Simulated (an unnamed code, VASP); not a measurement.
# In2O3: VASP beside the unnamed code

One calculation is typed for both programs; each brings its own data sets. How far apart do they land? The cell is taken from a series of runs on this material, whose earlier steps may have relaxed, scaled, displaced or heated it; both programs get it as it stands.

Main program and level: unnamed code; plane waves, with VASP 6.6.1 beside it; PBEsol.

## Step 1: The starting structure

It takes space group R-3c (No. 167, trigonal). The conventional cell has a = 5.513 Å, b = 5.513 Å, c = 14.534 Å, α = 90.00°, β = 90.00°, γ = 120.00°. Nearest to In lie 6 O at 2.13 to 2.26 Å. O has 4 In at 2.13 to 2.26 Å nearest. Farther neighbours and most contacts between anions are not listed.

Structure file:

```
In O
1.0
     2.75628    1.59134    4.84459
    -2.75628    1.59134    4.84459
     0.00000   -3.18268    4.84459
In O
4 6
Direct
  0.35745 0.35745 0.35745
  0.14255 0.14255 0.14255
  0.64255 0.64255 0.64255
  0.85745 0.85745 0.85745
  0.54581 0.95419 0.25000
  0.25000 0.54581 0.95419
  0.95419 0.25000 0.54581
  0.45419 0.04581 0.75000
  0.75000 0.45419 0.04581
  0.04581 0.75000 0.45419
```

## Step 2: VASP: relaxation of cell and atoms, PBEsol

The relaxed volume is the usual yardstick between codes: in a stiff, nearly cubic crystal its relative difference is about their pressure difference at one cell divided by the bulk modulus.

Lines of VASP's logs that name or quote its potential files are left out.

INCAR

```
SYSTEM = In2O3
PREC = Accurate
ENCUT = 600
EDIFF = 1E-07
NELM = 120
ISMEAR = 0
SIGMA = 0.01
LREAL = .FALSE.
ALGO = Normal
GGA = PS
NBANDS = 54
LORBIT = 11
LWAVE = .FALSE.
LCHARG = .FALSE.
ISIF = 3
IBRION = 2
NSW = 80
EDIFFG = -0.005
LASPH = .TRUE.
GGA_COMPAT = .FALSE.
NELMIN = 4
EFERMI = MIDGAP
KPAR = 2
```

POSCAR

```
In2O3
1.0
    2.7562780000      1.5913380000      4.8445850000
   -2.7562780000      1.5913380000      4.8445850000
    0.0000000000     -3.1826750000      4.8445850000
In O
4 6
Direct
    0.3574495687      0.3574495687      0.3574496810
    0.1425504134      0.1425504134      0.1425504582
    0.6425503266      0.6425503266      0.6425505285
    0.8574494819      0.8574494819      0.8574497513
    0.5458095937      0.9541903884      0.2500000696
    0.2499999887      0.5458094099      0.9541906530
    0.9541904674      0.2499998887      0.5458096956
    0.4541903016      0.0458095069      0.7500001399
    0.7499999066      0.4541904854      0.0458095564
    0.0458094279      0.7500000066      0.4541905139
```

KPOINTS

```
Automatic mesh
0
Gamma
6 6 6
0 0 0
```

PAW data sets: In_d and O (PBE family, release 64).

Run with:

```sh
$ mpirun -np 2 vasp_std
```

Numbers of over 12 decimals in the logs are rounded to 6 here.

What it wrote:

```text
[banner, memory and clock lines left out]
running    2 mpi-ranks, on    1 nodes
 distrk:  each k-point on    1 cores,    2 groups
 distr:  one band on    1 cores,    1 groups

 POSCAR found type information on POSCAR InO
 POSCAR found :  2 types and      10 ions
|                                                                             |
|               ----> ADVICE to this user running VASP <----                  |
|                                                                             |
|     You enforced a specific xc type in the INCAR file but a different       |
|     [... a line on the potential file left out ...]
|     I HOPE YOU KNOW WHAT YOU ARE DOING!                                     |
|                                                                             |

 LDA part: xc-table for (Slater+PW92), standard interpolation
 POSCAR, INCAR and KPOINTS ok, starting setup
 FFT: planning ... GRIDC
 FFT: planning ... GRID_SOFT
 FFT: planning ... GRID
 WAVECAR not read
 entering main loop
       N       E                     dE             d eps       ncg     rms          rms(c)
DAV:   1     0.132388689733E+04    0.13239E+04   -0.45197E+04  3524   0.257E+03
DAV:   2     0.211992672564E+03   -0.11119E+04   -0.10654E+04  3608   0.690E+02
DAV:   3    -0.452697639888E+02   -0.25726E+03   -0.24938E+03  3822   0.287E+02
DAV:   4    -0.677069967534E+02   -0.22437E+02   -0.22208E+02  4696   0.896E+01
DAV:   5    -0.681966571089E+02   -0.48966E+00   -0.48840E+00  4408   0.140E+01    0.216E+01
DAV:   6    -0.594381589368E+02    0.87585E+01   -0.34069E+01  5174   0.603E+01    0.169E+01
DAV:   7    -0.594979880359E+02   -0.59829E-01   -0.31797E+00  3944   0.104E+01    0.433E+00
DAV:   8    -0.594301782002E+02    0.67810E-01   -0.27921E-01  5272   0.325E+00    0.238E+00
DAV:   9    -0.594041489389E+02    0.26029E-01   -0.58484E-02  5288   0.301E+00    0.451E-01
DAV:  10    -0.594017313169E+02    0.24176E-02   -0.17987E-02  4938   0.133E+00    0.853E-02
DAV:  11    -0.594021291213E+02   -0.39780E-03   -0.18463E-03  4444   0.272E-01    0.931E-02
DAV:  12    -0.594021337087E+02   -0.45873E-05   -0.26342E-04  5546   0.124E-01    0.298E-02
DAV:  13    -0.594021340079E+02   -0.29919E-06   -0.13948E-05  4836   0.301E-02    0.109E-02
DAV:  14    -0.594021348667E+02   -0.85880E-06   -0.10819E-06  4056   0.631E-03    0.302E-03
DAV:  15    -0.594021348675E+02   -0.83855E-09   -0.70822E-08  2874   0.229E-03
   1 F= -.59402135E+02 E0= -.59402135E+02  d E =-.594021E+02
 curvature:   0.00 expect dE= 0.000E+00 dE for cont linesearch  0.000E+00
 trial: gam= 0.00000 g(F)=  0.455E-06 g(S)=  0.163E-02 ort = 0.000E+00 (trialstep = 0.100E+01)
 search vector abs. value=  0.163E-02
 bond charge predicted
       N       E                     dE             d eps       ncg     rms          rms(c)
DAV:   1    -0.594195700149E+02   -0.17435E-01   -0.47256E-01  4418   0.812E+00    0.108E+00
DAV:   2    -0.594044420334E+02    0.15128E-01   -0.41164E-02  4584   0.201E+00    0.285E-01
DAV:   3    -0.594023715034E+02    0.20705E-02   -0.51249E-03  4920   0.120E+00    0.104E-01
DAV:   4    -0.594021562587E+02    0.21524E-03   -0.85263E-04  5062   0.405E-01    0.996E-02
DAV:   5    -0.594021792989E+02   -0.23040E-04   -0.12965E-04  4012   0.706E-02    0.115E-01
DAV:   6    -0.594021335843E+02    0.45715E-04   -0.66873E-05  3980   0.654E-02    0.107E-02
DAV:   7    -0.594021317810E+02    0.18034E-05   -0.77721E-06  4640   0.463E-02    0.104E-02
DAV:   8    -0.594021339445E+02   -0.21635E-05   -0.20042E-06  5100   0.109E-02    0.151E-03
DAV:   9    -0.594021341419E+02   -0.19743E-06   -0.10857E-07  2500   0.607E-03    0.117E-03
DAV:  10    -0.594021340073E+02    0.13457E-06   -0.10819E-07  2148   0.382E-03    0.581E-04
DAV:  11    -0.594021340433E+02   -0.35963E-07   -0.42197E-08  2106   0.190E-03
   2 F= -.59402134E+02 E0= -.59402134E+02  d E =0.824251E-06
 trial-energy change:    0.000001  1 .order    0.000004   -0.001635    0.001642
 step:   0.5002(harm=  0.4989)  dis= 0.00003  next Energy=   -59.402544 (dE=-0.409E-03)
 bond charge predicted
       N       E                     dE             d eps       ncg     rms          rms(c)
DAV:   1    -0.594068952916E+02   -0.47613E-02   -0.11747E-01  4396   0.402E+00    0.545E-01
DAV:   2    -0.594030914524E+02    0.38038E-02   -0.10299E-02  4554   0.101E+00    0.143E-01
DAV:   3    -0.594025786400E+02    0.51281E-03   -0.12810E-03  4936   0.597E-01    0.533E-02
DAV:   4    -0.594025353708E+02    0.43269E-04   -0.21092E-04  5016   0.202E-01    0.501E-02
DAV:   5    -0.594025391556E+02   -0.37848E-05   -0.32592E-05  3988   0.355E-02    0.579E-02
DAV:   6    -0.594025439697E+02   -0.48141E-05   -0.16641E-05  4026   0.328E-02    0.508E-03
DAV:   7    -0.594025429278E+02    0.10418E-05   -0.20046E-06  4496   0.242E-02    0.466E-03
DAV:   8    -0.594025417183E+02    0.12095E-05   -0.39089E-07  3160   0.452E-03    0.791E-04
DAV:   9    -0.594025415458E+02    0.17247E-06   -0.49845E-08  2148   0.276E-03    0.412E-04
DAV:  10    -0.594025415975E+02   -0.51605E-07   -0.46655E-08  2028   0.210E-03
   3 F= -.59402542E+02 E0= -.59402542E+02  d E =-.406730E-03
 curvature:  -0.25 expect dE=-0.468E-06 dE for cont linesearch -0.512E-07
 trial: gam= 0.01235 g(F)=  0.123E-05 g(S)=  0.650E-06 ort =-0.183E-04 (trialstep = 0.900E+00)
 search vector abs. value=  0.167E-05
 reached required accuracy - stopping structural energy minimisation
```

From OUTCAR (step 2):

```text
ion  position               nearest neighbor table
   1  0.357  0.357  0.357-   9 2.13   8 2.13  10 2.13   6 2.26   7 2.26   5 2.26   2 3.12   3 3.26
                             3 3.26   3 3.26   2 3.62   2 3.62   2 3.62   4 4.00   4 4.00   4 4.00
   2  0.143  0.143  0.143-   8 2.13  10 2.13   9 2.13   6 2.26   7 2.26   5 2.26   1 3.12   4 3.26
                             4 3.26   4 3.26   1 3.62   1 3.62   1 3.62   3 4.00   3 4.00   3 4.00
   3  0.643  0.643  0.643-   6 2.13   5 2.13   7 2.13   9 2.26  10 2.26   8 2.26   4 3.12   1 3.26
                             1 3.26   1 3.26   4 3.62   4 3.62   4 3.62   2 4.00   2 4.00   2 4.00
   4  0.857  0.857  0.857-   5 2.13   7 2.13   6 2.13   9 2.26  10 2.26   8 2.26   3 3.12   2 3.26
                             2 3.26   2 3.26   3 3.62   3 3.62   3 3.62   1 4.00   1 4.00   1 4.00
   5  0.546  0.954  0.250-   4 2.13   3 2.13   1 2.26   2 2.26
   6  0.250  0.546  0.954-   3 2.13   4 2.13   2 2.26   1 2.26
   7  0.954  0.250  0.546-   3 2.13   4 2.13   2 2.26   1 2.26
   8  0.454  0.046  0.750-   2 2.13   1 2.13   3 2.26   4 2.26
   9  0.750  0.454  0.046-   1 2.13   2 2.13   3 2.26   4 2.26
  10  0.046  0.750  0.454-   1 2.13   2 2.13   4 2.26   3 2.26

  LATTYP: Found a trigonal (rhomboedric) cell.
 ALAT       =     5.7965014333
 COS(alpha) =     0.5477858601

 Subroutine GETGRP returns: Found 12 space group operations
 (whereof  6 operations were pure point group operations)

The static configuration has the point symmetry S_6 .
 The point group associated with its full space group is D_3d.

 Found     32 irreducible k-points:

   k-points           NKPTS =     32   k-points in BZ     NKDIM =     32   number of bands    NBANDS=     54

   dimension x,y,z NGX =    48 NGY =   48 NGZ =   48
   dimension x,y,z NGXF=    96 NGYF=   96 NGZF=   96

   ENCUT  =  600.0 eV  44.10 Ry    6.64 a.u.  11.58 11.58 11.58*2*pi/ulx,y,z

   NELECT =      88.0000    total number of electrons

 k-points in reciprocal lattice and weights: Automatic mesh
   0.00000000  0.00000000  0.00000000       0.005
   0.16666667  0.00000000  0.00000000       0.028
   0.33333333  0.00000000 -0.00000000       0.028
   0.50000000 -0.00000000  0.00000000       0.014
   0.16666667  0.16666667  0.00000000       0.028
   0.33333333  0.16666667 -0.00000000       0.056
   0.50000000  0.16666667  0.00000000       0.056
  -0.33333333  0.16666667 -0.00000000       0.056
  -0.16666667  0.16666667  0.00000000       0.028
[...]
-0.33333333  0.50000000  0.33333333       0.028
   0.50000000  0.50000000  0.50000000       0.005

 average (electrostatic) potential at core
       1 -93.0301       2 -93.0300       3 -93.0301       4 -93.0300       5 -67.9263
       6 -67.9263       7 -67.9263       8 -67.9263       9 -67.9263      10 -67.9263

 E-fermi :   5.8691

 k-point     1 :       0.0000    0.0000    0.0000
  band No.  band energies     occupation
    ...
     40       4.9402      2.00000
     41       5.0598      2.00000
     42       5.0598      2.00000
     43       5.2693      2.00000
     44       5.2693      2.00000
     45       6.4156      0.00000
     46      10.6581      0.00000
     47      11.4044      0.00000
     48      12.4063      0.00000
     49      14.3487      0.00000
    ...

 k-point     2 :       0.1667    0.0000    0.0000
  band No.  band energies     occupation
    ...
     40       4.8276      2.00000
     41       5.0462      2.00000
     42       5.1121      2.00000
     43       5.1232      2.00000
     44       5.2660      2.00000
     45       7.3229      0.00000
     46      10.9713      0.00000
     47      11.2653      0.00000
     48      12.1272      0.00000
     49      13.3612      0.00000
    ...

 k-point     3 :       0.3333    0.0000   -0.0000
  band No.  band energies     occupation
    ...
     40       4.6838      2.00000
     41       4.7125      2.00000
     42       4.7899      2.00000
     43       5.1853      2.00000
     44       5.3226      2.00000
     45       8.7478      0.00000
     46      11.0345      0.00000
     47      11.1644      0.00000
     48      11.4304      0.00000
     49      12.9763      0.00000
    ...

  Total       -0.0006912     -0.0006912     -0.0115629      0.0000000     -0.0000000      0.0000000
  in kB       -0.0086648     -0.0086648     -0.1449564      0.0000000     -0.0000000      0.0000000
  external PRESSURE =      -0.0540954 kB  Pullay stress =       0.0000000 kB

  energy-cutoff  :      600.00
  volume of cell :      127.80
      direct lattice vectors                 reciprocal lattice vectors
     2.758689700  1.592730396  4.847804154     0.181245466  0.104642130  0.068759646
    -2.758689700  1.592730396  4.847804154    -0.181245466  0.104642130  0.068759646
     0.000000000 -3.185459790  4.847804154     0.000000000 -0.209284261  0.068759668

 POSITION                                       TOTAL-FORCE (eV/Angst)
 -----------------------------------------------------------------------------------
      0.00000      0.00000      5.19857         0.000000     -0.000000     -0.002501
      0.00000      0.00000      2.07314        -0.000000      0.000000      0.002501
      0.00000      0.00000      9.34485         0.000000      0.000000      0.002501
      0.00000      0.00000     12.47027         0.000000     -0.000000     -0.002501
     -1.12661      1.59273      8.48366        -0.000257      0.000000      0.000000
     -0.81604     -1.77204      8.48366         0.000129     -0.000223     -0.000000
      1.94265      0.17931      8.48366         0.000129      0.000223      0.000000
      1.12661     -1.59273      6.05975         0.000257     -0.000000      0.000000
      0.81604      1.77204      6.05975        -0.000129      0.000223      0.000000
     -1.94265     -0.17931      6.05975        -0.000129     -0.000223     -0.000000
 -----------------------------------------------------------------------------------
    total drift:                                0.000233      0.000546     -0.002514

  FREE ENERGIE OF THE ION-ELECTRON SYSTEM (eV)
  ---------------------------------------------------
  free  energy   TOTEN  =       -59.4025415975 eV

  energy  without entropy=      -59.4025415975  energy(sigma->0) =      -59.40254160

 reached required accuracy - stopping structural energy minimisation

 total charge
# of ion       s       p       d       tot
------------------------------------------
    1        0.647   0.655  10.064  11.366
    2        0.647   0.655  10.064  11.366
    3        0.647   0.655  10.064  11.366
    4        0.647   0.655  10.064  11.366
    5        1.556   3.423   0.000   4.979
    6        1.556   3.423   0.000   4.979
    7        1.556   3.423   0.000   4.979
    8        1.556   3.423   0.000   4.979
    9        1.556   3.423   0.000   4.979
   10        1.556   3.423   0.000   4.979
--------------------------------------------------
tot         11.924  23.159  40.254  75.337

[... 3 further parts left out ...]
```

CONTCAR:

```
In2O3
   1.00000000000000
     2.7586897002765358    1.5927303958482162    4.8478041541792960
    -2.7586897002765358    1.5927303958482162    4.8478041541792960
     0.0000000000000000   -3.1854597901569632    4.8478041539610279
  In              O
     4     6
Direct
     0.3574516053551628    0.3574516053551628    0.3574517176551621
     0.1425483767448375    0.1425483767448375    0.1425484215448352
     0.6425482899448375    0.6425482899448375    0.6425484918448393
     0.8574515185551627    0.8574515185551627    0.8574517879551661
     0.5458062814060758    0.9541937006939245    0.2500000695999987
     0.2499999886999978    0.5458060976060789    0.9541939652939201
     0.9541937796939198    0.2499998887000027    0.5458063833060768
     0.4541936138939244    0.0458061946060758    0.7500001399000027
     0.7499999066000024    0.4541937976939213    0.0458062441060795
     0.0458061156060733    0.7500000065999975    0.4541938261939246
```

The run keeps the 12 symmetry operations of its start, so it cannot find a distortion of lower symmetry.

(Continued in part 2 of 2.)

[Lines on the potential files, build, host, timing and source positions are cut from VASP's logs without a mark.]

[Logs are printed without paths, hosts, clocks, repeated set-up lines and the standing remarks that a program may print on its own settings, such as how far it seeks lower states.]

[Hosts, paths, dates, database ids (printed as entryN), source tags and the programs' standing remarks are cut or masked in the printed files.]

[VASP runs that did not converge can be left out without a line of their own.]
